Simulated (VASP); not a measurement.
# MgTl (Pm-3m) in VASP: vibrations by perturbation theory with PBEsol

Aim: the vibrations by perturbation theory of MgTl with PBEsol.

Program: VASP 6.6.1. These are calculated values, not measurements. Logs are shortened: lines on timing, memory, paths and dates and some standing lists are left out, and cuts for length are marked.

### 1 The cell of the first run

Symmetry: Pm-3m, No. 221, cubic system. The conventional cell has a = 3.628 Å, b = 3.628 Å, c = 3.628 Å, α = 90.00°, β = 90.00°, γ = 90.00°. Within 4.1 Å of Mg (site symmetry m-3m) lie 8 Tl at 3.14 Å and 6 Mg at 3.63 Å. Tl (site symmetry m-3m) has 8 Mg at 3.14 Å and 6 Tl at 3.63 Å within 4.1 Å.

### 2 Vibrations by perturbation theory, PBEsol

The input, INCAR:

```
ALGO = Normal
EDIFF = 1E-8
ENCUT = 600
GGA = PS
GGA_COMPAT = F
IBRION = 8
ISIF = 2
ISMEAR = -1
LASPH = T
LCHARG = T
LREAL = F
LWAVE = F
NBANDS = 14
NELM = 120
NSW = 1
PREC = Accurate
SIGMA = 0.15
```

The input, KPOINTS:

```
k-points
0
Gamma
  4 4 4
```

The input, POSCAR:

```
MgTl
1.0
    3.6280000000      0.0000000000      0.0000000000
    0.0000000000      3.6280000000      0.0000000000
    0.0000000000      0.0000000000      3.6280000000
Mg Tl
1 1
Direct
    0.0000000000      0.0000000000      0.0000000000
    0.5000000000      0.5000000000      0.5000000000
```

Potentials or basis: VASP PAW PBE potentials, release 64 (Mg, Tl_d).

Command:

```console
> cat potpaw_PBE.64/Mg/POTCAR potpaw_PBE.64/Tl_d/POTCAR > POTCAR
> mpirun -np 1 vasp_std > vasp.out
```

OUTCAR:

```text
EDIFF = 1E-8
   ENCUT = 600
   GGA = PS
   IBRION = 8
   ISIF = 2
   ISMEAR = -1
   LASPH = T
   LREAL = F
   NELM = 120
   NSW = 1
   PREC = Accurate

 ion  position               nearest neighbor table
   1  0.000  0.000  0.000-   2 3.14   2 3.14   2 3.14   2 3.14   2 3.14   2 3.14   2 3.14   2 3.14

   2  0.500  0.500  0.500-   1 3.14   1 3.14   1 3.14   1 3.14   1 3.14   1 3.14   1 3.14   1 3.14

  LATTYP: Found a simple cubic cell.
 ALAT       =     3.6280000000

  Lattice vectors:

 A1 = (   3.6280000000,   0.0000000000,   0.0000000000)
 A2 = (   0.0000000000,   3.6280000000,   0.0000000000)
 A3 = (   0.0000000000,   0.0000000000,   3.6280000000)

Analysis of symmetry for initial positions (statically):
=====================================================================
 Subroutine PRICEL returns:
 Original cell was already a primitive cell.

 Routine SETGRP: Setting up the symmetry group for a
 simple cubic supercell.

 Subroutine GETGRP returns: Found 48 space group operations
 (whereof 48 operations were pure point group operations)
 out of a pool of 48 trial point group operations.

The static configuration has the point symmetry O_h .

Analysis of symmetry for dynamics (positions and initial velocities):
=====================================================================
 Subroutine PRICEL returns:
 Original cell was already a primitive cell.

 Routine SETGRP: Setting up the symmetry group for a
 simple cubic supercell.

 Subroutine GETGRP returns: Found 48 space group operations
 (whereof 48 operations were pure point group operations)
 out of a pool of 48 trial point group operations.

The dynamic configuration has the point symmetry O_h .

 Subroutine INISYM returns: Found 48 space group operations
 (whereof 48 operations are pure point group operations),
 and found     1 'primitive' translations

----------------------------------------------------------------------------------------

                                     Primitive cell

[... 313 lines left out ...]
 -----------------------------------------------------------------------------
  energy-cutoff  :      600.00
  volume of cell :       47.75
      direct lattice vectors                 reciprocal lattice vectors
     3.628000000  0.000000000  0.000000000     0.275633958  0.000000000  0.000000000
     0.000000000  3.628000000  0.000000000     0.000000000  0.275633958  0.000000000
     0.000000000  0.000000000  3.628000000     0.000000000  0.000000000  0.275633958

 POSITION                                       TOTAL-FORCE (eV/Angst)
 -----------------------------------------------------------------------------------
      0.00000      0.00000      0.00000         0.000000      0.000000      0.000000
      1.81400      1.81400      1.81400         0.000000      0.000000      0.000000
 -----------------------------------------------------------------------------------
    total drift:                                0.000000      0.000000      0.000000

  FREE ENERGIE OF THE ION-ELECTRON SYSTEM (eV)
  ---------------------------------------------------
  free  energy   TOTEN  =        -4.3871187490 eV

  energy  without entropy=       -4.2988838561  energy(sigma->0) =       -4.34300130

[... ionic steps 2 to 3 ...]

--------------------------------------- Ionic step        4  -------------------------------------------

------------------------ aborting loop because EDIFF is reached ----------------------------------------

[... ionic steps 5 to 6 ...]

--------------------------------------- Ionic step        7  -------------------------------------------

 Free energy of the ion-electron system (eV)
  ---------------------------------------------------
  ---------------------------------------------------
  free energy    TOTEN  =        -0.33486833 eV

  energy without entropy =       -0.33486833

------------------------ aborting loop because EDIFF is reached ----------------------------------------

 INTERNAL STRAIN TENSOR  FOR ION    2  DIRECTION 1   (eV/Angst):
 -----------------------------------------------------------------------------
    -0.03873  0.00000  0.00000
     0.00000  0.02036 -0.00000
     0.00000 -0.00000  0.02036

 INTERNAL STRAIN TENSOR FOR ION    2 for displacements in x,y,z  (eV/Angst):
          X           Y           Z          XY          YZ          ZX
  --------------------------------------------------------------------------------
  x     0.00000     0.00000     0.00000     0.00000     0.00000     0.00000
  y     0.00000     0.00000     0.00000     0.00000     0.00000     0.00000
  z     0.00000     0.00000     0.00000     0.00000     0.00000     0.00000

 SECOND DERIVATIVES (NOT SYMMETRIZED)
 ------------------------------------
               1X          1Y          1Z          2X          2Y          2Z
  1X    -1.822967    0.000000    0.000000    1.822967   -0.000000    0.000000
  1Y     0.000000   -1.822967   -0.000000   -0.000000    1.822967    0.000000
  1Z    -0.000000   -0.000000   -1.822967    0.000000    0.000000    1.822967
  2X     1.821398   -0.000000    0.000000   -1.821398    0.000000   -0.000000
  2Y    -0.000000    1.821398    0.000000    0.000000   -1.821398   -0.000000
  2Z    -0.000000   -0.000000    1.821398    0.000000    0.000000   -1.821398

 Eigenvectors and eigenvalues of the dynamical matrix
 ----------------------------------------------------

   1 f  =    4.528685 THz    28.454566 2PiTHz  151.060665 cm-1    18.729127 meV
             X         Y         Z           dx          dy          dz
      0.000000  0.000000  0.000000     0.945410   -0.000000    0.000000
      1.814000  1.814000  1.814000    -0.325883    0.000000    0.000000
[... 21 lines left out ...]
   6 f/i=    0.000601 THz     0.003775 2PiTHz    0.020042 cm-1     0.002485 meV
             X         Y         Z           dx          dy          dz
      0.000000  0.000000  0.000000    -0.037603   -0.177037   -0.271005
      1.814000  1.814000  1.814000    -0.109088   -0.513597   -0.786205

--------------------------------------------------------------------------------------------------------

 ELASTIC MODULI CONTR FROM IONIC RELAXATION (kBar)
 Direction    XX          YY          ZZ          XY          YZ          ZX
 --------------------------------------------------------------------------------
 XX           0.0000      0.0000      0.0000      0.0000      0.0000      0.0000
 YY           0.0000      0.0000      0.0000      0.0000      0.0000      0.0000
 ZZ           0.0000      0.0000      0.0000      0.0000      0.0000      0.0000
 XY           0.0000      0.0000      0.0000      0.0000      0.0000      0.0000
 YZ           0.0000      0.0000      0.0000      0.0000      0.0000      0.0000
 ZX           0.0000      0.0000      0.0000      0.0000      0.0000      0.0000
 --------------------------------------------------------------------------------
```

It took 2.3 min on 1 thread of Intel Xeon 8259CL, shared host; peak memory 0.18 GiB.

What came out:

- Highest phonon frequency at Γ: 151 cm⁻¹

Phonon frequencies in cm⁻¹ (negative: imaginary):
```
              q point        frequencies
(0.000, 0.000, 0.000)  0 0 0 151 151 151
```

Caveat: the k points lie up to 0.43 Å⁻¹ apart; spin-orbit coupling is left out, which moves the levels of the heavy elements.
